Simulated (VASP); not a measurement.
# ZrO2: structure and properties in VASP, part 3 of 7

Aim: relax ZrO2, then compute properties on the relaxed cell. The start is a cell from a database of measured crystal structures.

VASP 6.6.1, plane waves and PAW; the level of theory is named at each step.

So far, gap on the k-mesh (eV): step 2 (relaxing cell and atoms (rev-vdW-DF2)) 3.63.

## (4) Bands along the symmetry lines (rev-vdW-DF2)

Level of this step: rev-vdW-DF2; plane waves and PAW (Zr_sv, O) (VASP).

The mesh alone shows little of the dispersion and can miss band extrema, so KPOINTS_OPT adds a path through the symmetry points after the self-consistent cycle.

The input, INCAR:

```
SYSTEM = ZrO2
PREC = Accurate
ENCUT = 520
EDIFF = 1E-06
NELM = 100
ISMEAR = 0
SIGMA = 0.05
LREAL = .FALSE.
ALGO = Normal
GGA = MK
AGGAC = 0
LUSE_VDW = .TRUE.
PARAM1 = 0.1234
PARAM2 = 0.711357
ZAB_VDW = -1.8867
LASPH = .TRUE.
NBANDS = 76
LORBIT = 11
LWAVE = .FALSE.
LCHARG = .FALSE.
KPAR = 8
```

The input, POSCAR:

```
ZrO2
1.0
    5.1476340698      0.0000000000      0.0000288461
    0.0000000000      5.2481547154      0.0000000000
   -0.8545391911      0.0000000000      5.2461993768
Zr O
4 8
Direct
    0.2769356940      0.0419720662      0.2096683446
    0.7230643060      0.5419720662      0.2903316554
    0.7230643060      0.9580279338      0.7903316554
    0.2769356940      0.4580279338      0.7096683446
    0.0732571363      0.3413453752      0.3372350184
    0.9267428637      0.8413453752      0.1627649816
    0.9267428637      0.6586546248      0.6627649816
    0.0732571363      0.1586546248      0.8372350184
    0.4473210472      0.7582589404      0.4801142094
    0.5526789528      0.2582589404      0.0198857906
    0.5526789528      0.2417410596      0.5198857906
    0.4473210472      0.7417410596      0.9801142094
```

The input, KPOINTS:

```
Automatic mesh
0
Gamma
5 5 5
0 0 0
```

The input, KPOINTS_OPT:

```
Line mode
12
Line-mode
Reciprocal
  0.00000000   0.00000000   0.00000000 GAMMA
  0.00000000   0.00000000   0.50000000 Y

  0.00000000   0.00000000   0.50000000 Y
 -0.43335461   0.00000000   0.57193708 H

 -0.43335461   0.00000000   0.57193708 H
 -0.50000000   0.00000000   0.50000000 C

 -0.50000000   0.00000000   0.50000000 C
 -0.50000000   0.50000000   0.50000000 E

 -0.50000000   0.50000000   0.50000000 E
 -0.56664539   0.50000000   0.42806292 M1

 -0.56664539   0.50000000   0.42806292 M1
 -0.50000000   0.50000000   0.00000000 A

 -0.50000000   0.50000000   0.00000000 A
 -0.50000000   0.00000000   0.00000000 X

 -0.50000000   0.00000000   0.00000000 X
 -0.56664539   0.00000000   0.42806292 H1

 -0.43335461   0.50000000   0.57193708 M
  0.00000000   0.50000000   0.50000000 D

  0.00000000   0.50000000   0.50000000 D
  0.00000000   0.50000000   0.00000000 Z

  0.00000000   0.00000000   0.50000000 Y
  0.00000000   0.50000000   0.50000000 D
```

Potentials, in the order of the species: Zr_sv and O (PBE family, release 64).

The run is started by

```console
mpirun -np 8 vasp_std
```

The program printed:

```text
[banner, memory and clock lines left out]
running    8 mpi-ranks, on    1 nodes
 distrk:  each k-point on    1 cores,    8 groups
 distr:  one band on    1 cores,    1 groups

 POSCAR found type information on POSCAR ZrO
 POSCAR found :  2 types and      12 ions
 [... a notice as in an earlier step ...]

 [... a notice as in an earlier step ...]

 [... a notice as in an earlier step ...]

 LDA part: xc-table for (Slater+PW92), standard interpolation
 POSCAR, INCAR and KPOINTS ok, starting setup
 FFT: planning ... GRIDC
 FFT: planning ... GRID_SOFT
 FFT: planning ... GRID
 WAVECAR not read
 entering main loop
       N       E                     dE             d eps       ncg     rms          rms(c)
DAV:   1     0.890615512326E+03    0.89062E+03   -0.51887E+04  5928   0.129E+03
DAV:   2    -0.473920025389E+02   -0.93801E+03   -0.88386E+03  6736   0.384E+02
DAV:   3    -0.115625962053E+03   -0.68234E+02   -0.67603E+02  7684   0.962E+01
DAV:   4    -0.120442400618E+03   -0.48164E+01   -0.47916E+01  8960   0.187E+01
DAV:   5    -0.120611758502E+03   -0.16936E+00   -0.16934E+00  7416   0.305E+00    0.515E+01
DAV:   6    -0.966039461571E+02    0.24008E+02   -0.64877E+01  7032   0.396E+01    0.171E+01
DAV:   7    -0.965018198399E+02    0.10213E+00   -0.62189E+00  7340   0.902E+00    0.153E+01
DAV:   8    -0.965286485829E+02   -0.26829E-01   -0.20942E+00  6344   0.670E+00    0.977E+00
DAV:   9    -0.963533903249E+02    0.17526E+00   -0.58467E-01  6268   0.330E+00    0.110E+00
DAV:  10    -0.963584434918E+02   -0.50532E-02   -0.24445E-02  7592   0.841E-01    0.104E+00
DAV:  11    -0.963569578065E+02    0.14857E-02   -0.39599E-03  6564   0.373E-01    0.168E-01
DAV:  12    -0.963569807221E+02   -0.22916E-04   -0.40408E-04  8244   0.758E-02    0.415E-02
DAV:  13    -0.963569893332E+02   -0.86111E-05   -0.36380E-05  6404   0.345E-02    0.229E-02
DAV:  14    -0.963569874849E+02    0.18483E-05   -0.84887E-06  6596   0.146E-02    0.669E-03
DAV:  15    -0.963569873433E+02    0.14157E-06   -0.13741E-06  4076   0.581E-03
   1 F= -.96356987E+02 E0= -.96356987E+02  d E =-.653352E-17
 Start KPOINTS_OPT (optional k-point list driver)
k-point batch [1-39\132]
       N       E                     dE             ncg
DAV:   1     0.625184273379E+04   -0.64178E+05     5928
DAV:   2    -0.292701690446E+05   -0.35522E+05     6716
DAV:   3    -0.319432911023E+05   -0.26731E+04     7748
DAV:   4    -0.321542879915E+05   -0.21100E+03     9032
DAV:   5    -0.321616708297E+05   -0.73828E+01     7256
DAV:   6    -0.321617344974E+05   -0.63668E-01     8664
DAV:   7    -0.321617360196E+05   -0.15222E-02     7464
DAV:   8    -0.321617360318E+05   -0.12181E-04     6352
DAV:   9    -0.321617360323E+05   -0.54045E-06     4440
[...]
k-point batch [118-132\132]
       N       E                     dE             ncg
DAV:   1     0.604511976058E+05   -0.28225E+05     2280
DAV:   2     0.466889464387E+05   -0.13762E+05     2568
DAV:   3     0.456641632215E+05   -0.10248E+04     3028
DAV:   4     0.455861780715E+05   -0.77985E+02     3464
DAV:   5     0.455837800736E+05   -0.23980E+01     2864
DAV:   6     0.455837578542E+05   -0.22219E-01     3248
DAV:   7     0.455837572888E+05   -0.56542E-03     2992
DAV:   8     0.455837572841E+05   -0.47158E-05     2440
DAV:   9     0.455837572839E+05   -0.17985E-06     1680
```

Elapsed: 2 min, on 8 MPI ranks of AMD EPYC 9R45, shared host; peak memory 6.1 GiB.

From OUTCAR (step 4):

```text
 Found     39 irreducible k-points:

   k-points           NKPTS =     39   k-points in BZ     NKDIM =     39   number of bands    NBANDS=     76

   NELECT =      96.0000    total number of electrons

 E-fermi :   5.9389

 k-point     1 :       0.0000    0.0000    0.0000
  band No.  band energies     occupation
    ...
     44       4.8439      2.00000
     45       5.0089      2.00000
     46       5.2100      2.00000
     47       5.4798      2.00000
     48       5.6598      2.00000
     49       9.5752      0.00000
     50      10.0550      0.00000
     51      10.3068      0.00000
     52      10.5436      0.00000
     53      10.5917      0.00000
    ...

 k-point     3 :       0.4000    0.0000   -0.0000
  band No.  band energies     occupation
    ...
     44       4.8162      2.00000
     45       5.0146      2.00000
     46       5.0571      2.00000
     47       5.2824      2.00000
     48       5.5864      2.00000
     49       9.3125      0.00000
     50      10.1811      0.00000
     51      10.2258      0.00000
     52      10.4163      0.00000
     53      10.8500      0.00000
    ...

Total vdW correction in eV:     14.8981691

  Total        0.0311882      0.0034778      0.0425285      0.0000000      0.0000000     -0.0025167
  in kB        0.3525670      0.0393149      0.4807629      0.0000000      0.0000000     -0.0284499
  external PRESSURE =       0.2908816 kB  Pullay stress =       0.0000000 kB

 POSITION                                       TOTAL-FORCE (eV/Angst)
 -----------------------------------------------------------------------------------
      1.24639      0.22028      1.09997         0.003731      0.000989     -0.000464
      3.47397      2.84435      1.52316        -0.003731      0.000989      0.000464
      3.04670      5.02788      4.14626        -0.003731     -0.000989      0.000464
      0.81912      2.40380      3.72307         0.003731     -0.000989     -0.000464
      0.08892      1.79143      1.76920        -0.002603     -0.002504     -0.004373
      4.63144      4.41551      0.85392         0.002603     -0.002504      0.004373
      4.20417      3.45672      3.47702         0.002603      0.002504      0.004373
     -0.33835      0.83264      4.39230        -0.002603      0.002504     -0.004373
      1.89237      3.97946      2.51879         0.006455      0.001142      0.006492
      2.82800      1.35538      0.10434        -0.006455      0.001142     -0.006492
      2.40073      1.26869      2.72744        -0.006455     -0.001142     -0.006492
      1.46510      3.89277      5.14189         0.006455     -0.001142      0.006492
 -----------------------------------------------------------------------------------
    total drift:                               -0.000000      0.000000      0.000000

  FREE ENERGIE OF THE ION-ELECTRON SYSTEM (eV)
  ---------------------------------------------------
  free  energy   TOTEN  =       -96.3569873433 eV

  energy  without entropy=      -96.3569873433  energy(sigma->0) =      -96.35698734

Total vdW correction in eV:     14.8981403

[... 10 parts as in an earlier step ...]

[... 4 further parts left out ...]
```

Numbers from this step:

```yaml
bands: 76
fermi_energy: 5.939 eV
pressure: 0.02909 GPa
least_gap_on_mesh_and_path: 3.597 eV
least_direct_gap_on_mesh_and_path: 3.652 eV
conduction_bottom_at_k: -0.5, 0, 0
least_direct_gap_at_k: -0.5242, 0, 0.1557
```

The electronic bands at the labelled points (eV, zero at the valence-band top; v1 is the highest filled band, c1 the lowest empty one):

```csv
point,v4,v3,v2,v1,c1,c2,c3,c4
Γ,-0.65,-0.45,-0.18,0.00,3.92,4.40,4.65,4.88
0.55 of the way,-0.62,-0.53,-0.36,-0.22,4.03,4.37,4.41,4.73
Y,-0.76,-0.76,-0.42,-0.42,4.18,4.18,4.51,4.51
0.45 of the way,-0.82,-0.70,-0.43,-0.33,3.95,4.12,4.55,4.61
H,-0.96,-0.64,-0.55,-0.27,3.75,3.94,4.75,4.86
0.45 of the way,-0.95,-0.75,-0.48,-0.33,3.78,3.88,4.78,4.84
C,-0.88,-0.88,-0.40,-0.40,3.83,3.83,4.81,4.81
0.45 of the way,-0.73,-0.73,-0.55,-0.55,3.91,3.91,4.76,4.76
E,-1.04,-1.04,-0.66,-0.66,4.14,4.14,4.63,4.63
0.45 of the way,-1.03,-1.03,-0.66,-0.66,4.14,4.14,4.64,4.64
M1,-1.00,-1.00,-0.65,-0.65,4.15,4.15,4.66,4.66
0.55 of the way,-0.94,-0.94,-0.68,-0.68,4.24,4.24,4.61,4.61
A,-0.89,-0.89,-0.57,-0.57,4.28,4.28,4.60,4.60
0.45 of the way,-0.85,-0.64,-0.60,-0.39,3.95,4.19,4.71,4.85
X,-0.65,-0.59,-0.36,-0.08,3.60,4.52,4.69,4.78
0.45 of the way,-0.81,-0.74,-0.41,-0.04,3.62,4.39,4.62,4.79
H1,-0.96,-0.64,-0.55,-0.27,3.75,3.94,4.75,4.86
jump to M,-1.00,-1.00,-0.65,-0.65,4.15,4.15,4.66,4.66
0.55 of the way,-0.89,-0.89,-0.59,-0.59,4.18,4.18,4.67,4.67
D,-0.85,-0.85,-0.59,-0.59,4.31,4.31,4.48,4.48
0.45 of the way,-0.78,-0.78,-0.50,-0.50,4.38,4.38,4.64,4.64
Z,-0.81,-0.81,-0.42,-0.42,4.47,4.47,4.85,4.85
jump to Y,-0.76,-0.76,-0.42,-0.42,4.18,4.18,4.51,4.51
0.45 of the way,-0.72,-0.72,-0.54,-0.54,4.20,4.20,4.63,4.63
D,-0.85,-0.85,-0.59,-0.59,4.31,4.31,4.48,4.48
```

Of the projections kept (Zr, O), the largest for each band there; the rest of the weight can lie on other orbitals:

```
point      v4      v3      v2      v1       c1       c2       c3       c4
    Γ  O 0.91  O 0.94  O 0.95  O 1.00  Zr 0.96  Zr 0.98  Zr 0.87  Zr 0.91
    Y  O 0.92  O 0.92  O 0.96  O 0.96  Zr 0.85  Zr 0.85  Zr 0.95  Zr 0.95
    H  O 0.91  O 0.95  O 0.93  O 0.97  Zr 0.89  Zr 0.91  Zr 0.84  Zr 0.84
    C  O 0.93  O 0.93  O 0.95  O 0.95  Zr 0.90  Zr 0.90  Zr 0.83  Zr 0.83
    E  O 0.87  O 0.87  O 0.94  O 0.94  Zr 0.83  Zr 0.83  Zr 0.92  Zr 0.92
   M1  O 0.88  O 0.88  O 0.93  O 0.93  Zr 0.83  Zr 0.83  Zr 0.91  Zr 0.91
```

The path lowers the gap by 0.03 eV against the mesh alone, so a band edge lies off the mesh.

The path shows an indirect gap of 3.60 eV (valence top at Γ, conduction bottom at X). The least direct gap is 3.65 eV.

## (5) Total and projected DOS (rev-vdW-DF2)

A density of states needs more k-points than a total energy; ISMEAR = -5 takes tetrahedra, and LORBIT projects the states on the PAW spheres. The mesh is finer than in the run before.

INCAR, as its differences from that of step 4:

```diff
@@ -5,3 +5,3 @@
 NELM = 100
-ISMEAR = 0
+ISMEAR = -5
 SIGMA = 0.05
@@ -21 +21,2 @@
 KPAR = 8
+NEDOS = 2001
```

POSCAR is that of step 4.

The input, KPOINTS:

```
Automatic mesh
0
Gamma
8 8 8
0 0 0
```

The run is started by

```console
mpirun -np 8 vasp_std
```

The program printed:

```text
[... set-up lines as in an earlier step ...]
 entering main loop
       N       E                     dE             d eps       ncg     rms          rms(c)
DAV:   1     0.892289412907E+03    0.89229E+03   -0.51911E+04 25848   0.129E+03
DAV:   2    -0.472829046010E+02   -0.93957E+03   -0.88597E+03 29348   0.385E+02
DAV:   3    -0.115481921833E+03   -0.68199E+02   -0.67565E+02 33204   0.961E+01
DAV:   4    -0.120438256000E+03   -0.49563E+01   -0.49310E+01 39128   0.189E+01
DAV:   5    -0.120611644047E+03   -0.17339E+00   -0.17337E+00 32580   0.306E+00    0.515E+01
DAV:   6    -0.966046586437E+02    0.24007E+02   -0.64868E+01 30588   0.396E+01    0.171E+01
DAV:   7    -0.965025287484E+02    0.10213E+00   -0.62173E+00 31680   0.902E+00    0.154E+01
DAV:   8    -0.965305504700E+02   -0.28022E-01   -0.21061E+00 27696   0.672E+00    0.980E+00
DAV:   9    -0.963533644083E+02    0.17719E+00   -0.58738E-01 27288   0.330E+00    0.109E+00
DAV:  10    -0.963582915554E+02   -0.49271E-02   -0.23641E-02 32856   0.828E-01    0.102E+00
DAV:  11    -0.963569051878E+02    0.13864E-02   -0.37869E-03 28608   0.362E-01    0.166E-01
DAV:  12    -0.963569267638E+02   -0.21576E-04   -0.39502E-04 35540   0.756E-02    0.387E-02
DAV:  13    -0.963569350724E+02   -0.83087E-05   -0.36260E-05 27712   0.344E-02    0.221E-02
DAV:  14    -0.963569333652E+02    0.17072E-05   -0.79445E-06 28832   0.142E-02    0.621E-03
DAV:  15    -0.963569332490E+02    0.11617E-06   -0.12512E-06 16648   0.558E-03
   1 F= -.96356933E+02 E0= -.96356933E+02  d E =0.000000E+00
```

The job ended after 2.5 min (8 MPI ranks; peak memory 12 GiB).

Parts of OUTCAR (step 5):

```text
   k-points           NKPTS =    170   k-points in BZ     NKDIM =    170   number of bands    NBANDS=     76

   NELECT =      96.0000    total number of electrons

 E-fermi :   5.6683

 k-point     1 :       0.0000    0.0000    0.0000
  band No.  band energies     occupation
    ...
     44       4.8439      2.00000
     45       5.0089      2.00000
     46       5.2100      2.00000
     47       5.4798      2.00000
     48       5.6598      2.00000
     49       9.5752      0.00000
     50      10.0550      0.00000
     51      10.3068      0.00000
     52      10.5435      0.00000
     53      10.5917      0.00000
    ...

Total vdW correction in eV:     14.8981702

  Total        0.0313092      0.0033460      0.0426053      0.0000000      0.0000000     -0.0023293
  in kB        0.3539350      0.0378254      0.4816319      0.0000000      0.0000000     -0.0263310
  external PRESSURE =       0.2911307 kB  Pullay stress =       0.0000000 kB

 POSITION                                       TOTAL-FORCE (eV/Angst)
 -----------------------------------------------------------------------------------
      1.24639      0.22028      1.09997         0.003729      0.000988     -0.000472
      3.47397      2.84435      1.52316        -0.003729      0.000988      0.000472
      3.04670      5.02788      4.14626        -0.003729     -0.000988      0.000472
      0.81912      2.40380      3.72307         0.003729     -0.000988     -0.000472
      0.08892      1.79143      1.76920        -0.002603     -0.002506     -0.004377
      4.63144      4.41551      0.85392         0.002603     -0.002506      0.004377
      4.20417      3.45672      3.47702         0.002603      0.002506      0.004377
     -0.33835      0.83264      4.39230        -0.002603      0.002506     -0.004377
      1.89237      3.97946      2.51879         0.006450      0.001140      0.006502
      2.82800      1.35538      0.10434        -0.006450      0.001140     -0.006502
      2.40073      1.26869      2.72744        -0.006450     -0.001140     -0.006502
      1.46510      3.89277      5.14189         0.006450     -0.001140      0.006502
 -----------------------------------------------------------------------------------
    total drift:                               -0.000000      0.000000      0.000000

  FREE ENERGIE OF THE ION-ELECTRON SYSTEM (eV)
  ---------------------------------------------------
  free  energy   TOTEN  =       -96.3569332490 eV

  energy  without entropy=      -96.3569332490  energy(sigma->0) =      -96.35693325

Total vdW correction in eV:     14.8981421

[... 8 parts as in an earlier step ...]

[... 8 further parts left out ...]
```

This step gave:

```yaml
irreducible_k_points: 170
free_energy_toten: -96.3569 eV
fermi_energy: 5.668 eV
pressure: 0.02911 GPa
conduction_bottom_at_k: 0.5, 0, 0
least_direct_gap_at_k: 0.5, 0, 0.125
gap_on_the_k_mesh: 3.597 eV
least_direct_gap_on_the_k_mesh: 3.659 eV
```

The density of states has structure finer than the step of the table below, so its rows give means over 0.5 eV, whole bins alone (the curve runs from -12.0 to 5.29 eV). Peaks (eV: height): total -4.01: 14.1, -3.81: 13.7, -1.22: 13.9, -0.71: 13.9; O p -4.01: 6.81, -3.81: 6.77, -1.43: 8.77, -0.71: 9.63; Zr d -4.01: 2.40, 4.25: 5.72, 4.77: 7.78, 5.18: 7.21; Zr p -3.81: 0.257, -3.29: 0.259, -1.43: 0.281, -0.91: 0.272; Zr s -4.42: 0.291, -3.81: 0.217, -3.29: 0.198, -3.08: 0.189.

States under -12.0 eV and over 5.3 eV are left out. The density of states by energy, zero at the valence-band top; means over each step; values in states/eV/cell:

| energy (eV) | total | O p | Zr d | Zr p | Zr s | O s |
| --- | --- | --- | --- | --- | --- | --- |
| -5.5 | 0 | 0 | 0 | 0 | 0 | 0 |
| -5.0 | 0.890 | 0.400 | 0.114 | 0.00613 | 0.0457 | 0.00184 |
| -4.5 | 8.21 | 3.89 | 1.32 | 0.0996 | 0.248 | 0.0208 |
| -4.0 | 12.2 | 5.94 | 2.08 | 0.206 | 0.196 | 0.0349 |
| -3.5 | 9.25 | 4.74 | 1.36 | 0.189 | 0.175 | 0.0394 |
| -3.0 | 8.33 | 4.53 | 1.02 | 0.173 | 0.164 | 0.0540 |
| -2.5 | 9.11 | 5.20 | 0.986 | 0.186 | 0.133 | 0.0564 |
| -2.0 | 11.1 | 6.67 | 1.15 | 0.186 | 0.131 | 0.0549 |
| -1.5 | 12.6 | 8.06 | 1.02 | 0.241 | 0.0905 | 0.0418 |
| -1.0 | 13.0 | 8.77 | 0.710 | 0.243 | 0.0541 | 0.0239 |
| -0.5 | 9.88 | 6.96 | 0.326 | 0.147 | 0.0276 | 0.0140 |
| 0.0 | 1.23 | 0.881 | 0.0183 | 0.00557 | 0.00140 | 0.00145 |
| 0.5 | 0 | 0 | 0 | 0 | 0 | 0 |
| 1.0 | 0 | 0 | 0 | 0 | 0 | 0 |
| 1.5 | 0 | 0 | 0 | 0 | 0 | 0 |
| 2.0 | 0 | 0 | 0 | 0 | 0 | 0 |
| 2.5 | 0 | 0 | 0 | 0 | 0 | 0 |
| 3.0 | 0 | 0 | 0 | 0 | 0 | 0 |
| 3.5 | 0.251 | 0.0241 | 0.162 | 6.4e-4 | 0.00199 | 2.4e-4 |
| 4.0 | 4.55 | 0.432 | 2.96 | 0.0204 | 0.0247 | 0.0121 |
| 4.5 | 8.70 | 0.750 | 5.94 | 0.0415 | 0.0375 | 0.0415 |
| 5.0 | 8.13 | 0.815 | 5.60 | 0.0479 | 0.0316 | 0.0550 |

The gap on this mesh is 3.60 eV. In the top eV of the valence band the largest shares in the PAW spheres are O p 70 %; in the lowest eV of the conduction band, Zr d 66 % and O p 9 %. The rest lies in smaller channels or between the spheres.

(Part 3 of 7 ends here.)

[Lines on the potential files, build, host, timing and source positions are cut from VASP's logs without a mark.]

[Logs are printed without paths, hosts, clocks, repeated set-up lines and the standing remarks that a program may print on its own settings, such as how far it seeks lower states.]

[Hosts, paths, dates, database ids (printed as entryN), source tags and the programs' standing remarks are cut or masked in the printed files.]

[A measured line is paired with the nearest computed mode of its activity, which favours agreement.]

[In band tables of VASP the shares of atoms and orbitals are scaled to a sum of 1 inside the atoms' spheres.]
